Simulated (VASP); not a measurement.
# NaWO3 (P4/mmm) in VASP: single point with r2SCAN

Aim: the single point of NaWO3 with r2SCAN.

All numbers are computed with VASP 6.6.1; they aren't measurements. Logs are shortened: lines on timing, memory, paths and dates and some standing lists are left out, and cuts for length are marked.

**1. The cell of the first run**

It takes space group P4/mmm (No. 123, tetragonal). Conventional cell: a = 4.158 Å, b = 4.158 Å, c = 3.850 Å, α = 90.00°, β = 90.00°, γ = 90.00°. Within 3.7 Å of Na (site symmetry 4/mmm) lie 12 O at 2.83 to 2.94 Å and 8 W at 3.51 Å. W (site symmetry 4/mmm) has 6 O at 1.93 to 2.08 Å within 2.6 Å. Within 2.6 Å of O (site symmetry 4/mmm) lie 2 W at 1.93 Å. Within 3.0 Å of O (site symmetry mmm) lie 2 W at 2.08 Å and 4 Na at 2.83 Å and 8 O at 2.83 to 2.94 Å.

**2. Single point, r2SCAN (strain +0.080 along x and y, +0.000 along z)**

POSCAR reads:

```
NaWO3
1.0
    4.1580000000      0.0000000000      0.0000000000
    0.0000000000      4.1580000000      0.0000000000
    0.0000000000      0.0000000000      3.8500000000
Na W O
1 1 3
Direct
    0.0000000000      0.0000000000      0.0000000000
    0.5000000000      0.5000000000      0.5000000000
    0.5000000000      0.5000000000      0.0000000000
    0.0000000000      0.5000000000      0.5000000000
    0.5000000000      0.0000000000      0.5000000000
```

INCAR.step1 reads:

```
PREC = Accurate ; ENCUT = 520
ISMEAR = 0 ; SIGMA = 0.15
LREAL = False ; LASPH = True
NELM = 80 ; NBANDS = 28
GGA = PE ; ALGO = Normal
EDIFF = 1E-4 ; LWAVE = True
LCHARG = False
```

INCAR.step2 reads:

```
PREC = Accurate ; ENCUT = 520
EDIFF = 1E-6 ; ISMEAR = 0
SIGMA = 0.15 ; LREAL = False
LASPH = True ; NELM = 80
ALGO = Normal ; ISIF = 2
LWAVE = False ; LCHARG = False
METAGGA = R2SCAN ; LMIXTAU = True
NBANDS = 28 ; ISTART = 1
```

KPOINTS reads:

```
Automatic mesh
0
Gamma
  12 12 12
```

Potentials or basis: VASP PAW PBE potentials, release 64 (Na_pv, W_sv, O).

Command:

```
$ cat potpaw_PBE.64/Na_pv/POTCAR potpaw_PBE.64/W_sv/POTCAR potpaw_PBE.64/O/POTCAR > POTCAR
$ cp INCAR.step1 INCAR
$ mpirun -np 1 vasp_std > vasp.out
$ cp INCAR.step2 INCAR
$ mpirun -np 1 vasp_std > vasp.out
```

OUTCAR:

```text
PREC = Accurate
   ENCUT = 520
   EDIFF = 1E-6
   ISMEAR = 0
   LREAL = False
   LASPH = True
   NELM = 80
   ISIF = 2
   METAGGA = R2SCAN
   ISTART = 1

 ion  position               nearest neighbor table
   1  0.000  0.000  0.000-
   2  0.500  0.500  0.500-   3 1.93   3 1.93   5 2.08   4 2.08   5 2.08   4 2.08
   3  0.500  0.500  0.000-   2 1.93   2 1.93
   4  0.000  0.500  0.500-   2 2.08   2 2.08
   5  0.500  0.000  0.500-   2 2.08   2 2.08

  LATTYP: Found a simple tetragonal cell.
 ALAT       =     4.1580000000
 C/A-ratio  =     0.9259259259

  Lattice vectors:

 A1 = (   4.1580000000,   0.0000000000,   0.0000000000)
 A2 = (   0.0000000000,   4.1580000000,   0.0000000000)
 A3 = (   0.0000000000,   0.0000000000,   3.8500000000)

Analysis of symmetry for initial positions (statically):
=====================================================================
 Subroutine PRICEL returns:
 Original cell was already a primitive cell.

 Routine SETGRP: Setting up the symmetry group for a
 simple tetragonal supercell.

 Subroutine GETGRP returns: Found 16 space group operations
 (whereof 16 operations were pure point group operations)
 out of a pool of 16 trial point group operations.

The static configuration has the point symmetry D_4h.

Analysis of symmetry for dynamics (positions and initial velocities):
=====================================================================
 Subroutine PRICEL returns:
 Original cell was already a primitive cell.

 Routine SETGRP: Setting up the symmetry group for a
 simple tetragonal supercell.

 Subroutine GETGRP returns: Found 16 space group operations
 (whereof 16 operations were pure point group operations)
 out of a pool of 16 trial point group operations.

The dynamic configuration has the point symmetry D_4h.

 Subroutine INISYM returns: Found 16 space group operations
 (whereof 16 operations are pure point group operations),
 and found     1 'primitive' translations

----------------------------------------------------------------------------------------

                                     Primitive cell

  volume of cell :      66.5625

  direct lattice vectors                    reciprocal lattice vectors
     4.158000000  0.000000000  0.000000000     0.240500241  0.000000000  0.000000000
     0.000000000  4.158000000  0.000000000     0.000000000  0.240500241  0.000000000
[... 92 lines left out ...]
   LREAL  =      F    real-space projection
   EDIFFG = 0.1E-04   stopping-criterion for IOM
   NSW    =      0    number of steps for IOM
   IBRION =     -1    ionic relax: 0-MD 1-quasi-New 2-CG
   NFREE  =      0    steps in history (QN), initial steepest desc. (CG)
   ISIF   =      2    stress and relaxation
   ISYM   =      2    0-nonsym 1-usesym 2-fastsym
   POTIM  = 0.5000    time-step for ionic-motion
   TEBEG  =    0.0;   TEEND  =   0.0 temperature during run
   PSTRESS=    0.0 pullay stress
   NELECT =      39.0000    total number of electrons
   NUPDOWN=      -1.0000    fix difference up-down
   EMIN   =  10.00;   EMAX   =-10.00  energy-range for DOS
   EFERMI =   0.00;   METHOD = LEGACY
   ISMEAR =     0;   SIGMA  =   0.15  broadening in eV -4-tet -1-fermi 0-gaus
   EFERMI_NEDOS =   21; number of points for ismear=-14 and -15
   IALGO  =     38    algorithm
   IMIX   =      4    mixing-type and parameters
     AMIX     =   0.40;   BMIX     =  1.00
     AMIX_MAG =   1.60;   BMIX_MAG =  1.00
  volume/ion in A,a.u.               =      13.31        89.84
  Fermi-wavevector in a.u.,A,eV,Ry     =   1.369892  2.588721 25.532765  1.876605
  Thomas-Fermi vector in A             =   2.495727
   LORBIT       =      0    0 simple, 1 ext, 2 COOP (PROOUT), +10 PAW based schemes
   METAGGA = R2SCAN    functional components
   LHFCALC =     F    Hartree Fock is set to
   AEXX    =    0.0000 exact exchange contribution
   IVDW    =     0    specifies the selected vdW correction
   LEPSILON=     F    determine dielectric tensor
   LRPA    =     F    only Hartree local field effects (RPA)
 non-spin polarized calculation
 Gauss-broadening in eV      SIGMA  =   0.15
  energy-cutoff  :      520.00
  volume of cell :       66.56
 maximum number of plane-waves:      1812
 NGX is ok and might be reduce to    32
   NGX = 15   NGY = 15   NGZ = 15

 number of electron      39.0000035 magnetization

 Free energy of the ion-electron system (eV)
  ---------------------------------------------------
  ext. energy  EPLUGINS =         0.00000000
  ---------------------------------------------------
  free energy    TOTEN  =       -83.42650456 eV

  energy without entropy =      -83.41195124  energy(sigma->0) =      -83.41922790

 E-fermi :   4.4190     XC(G=0): -10.8010

 val. band max:        4.4043931858   @ k =   0.2500   0.2500   0.0000
 cond. band min:       4.4407725238   @ k =   0.2500   0.0000   0.0000
 fundamental gap:      0.0363793380
 Fermi energy:         4.4190347078

 k-point     1 :       0.0000    0.0000    0.0000
  band No.  band energies     occupation
      1     -74.1197      2.00000
      2     -37.6276      2.00000
      3     -37.5013      2.00000
      4     -37.5013      2.00000
      5     -20.8494      2.00000
      6     -20.8494      2.00000
[... 733 lines left out ...]
     27      12.9353      0.00000
     28      15.0570      0.00000

 [... further k-points ...]

------------------------ aborting loop because EDIFF is reached ----------------------------------------

  FORCE on cell =-STRESS in cart. coord.  units (eV):
  Direction    XX          YY          ZZ          XY          YZ          ZX
  --------------------------------------------------------------------------------------
  -------------------------------------------------------------------------------------
  Total      -11.2905476    -11.2905476     -2.1167360      0.0000000     -0.0000000      0.0000000
  in kB     -271.7664798   -271.7664798    -50.9503986      0.0000000     -0.0000000      0.0000000
  external PRESSURE =    -198.1611194 kB  Pullay stress =       0.0000000 kB

 VOLUME and BASIS-vectors are now :
 -----------------------------------------------------------------------------
  energy-cutoff  :      520.00
  volume of cell :       66.56
      direct lattice vectors                 reciprocal lattice vectors
     4.158000000  0.000000000  0.000000000     0.240500241  0.000000000  0.000000000
     0.000000000  4.158000000  0.000000000     0.000000000  0.240500241  0.000000000
     0.000000000  0.000000000  3.850000000     0.000000000  0.000000000  0.259740260

 POSITION                                       TOTAL-FORCE (eV/Angst)
 -----------------------------------------------------------------------------------
      0.00000      0.00000      0.00000         0.000000      0.000000      0.000000
      2.07900      2.07900      1.92500         0.000000      0.000000      0.000000
      2.07900      2.07900      0.00000         0.000000      0.000000      0.000000
      0.00000      2.07900      1.92500         0.000000      0.000000      0.000000
      2.07900      0.00000      1.92500         0.000000      0.000000      0.000000
 -----------------------------------------------------------------------------------
    total drift:                                0.000000     -0.000000     -0.000000

  FREE ENERGIE OF THE ION-ELECTRON SYSTEM (eV)
  ---------------------------------------------------
  free  energy   TOTEN  =       -83.4265045636 eV

  energy  without entropy=      -83.4119512380  energy(sigma->0) =      -83.41922790
```

It took 16 min on 1 thread of Intel Xeon 8259CL, shared host; peak memory 0.43 GiB.

What came out:

* Free energy: -83.4265 eV
* Pressure: -19.8 GPa
* Band gap on the k mesh: zero (an odd number of electrons rules out a gap without spin polarisation)

Caveat: the cell differs from its parent crystal (strain +0.080 along x and y, +0.000 along z); the cell stands under tension; the PAW data sets were made with another functional, which shifts forces and pressure a little; spin-orbit coupling is left out, which moves the levels of the heavy elements; an odd number of electrons without spin polarisation forces a metal; a magnetic or distorted state may lie lower.
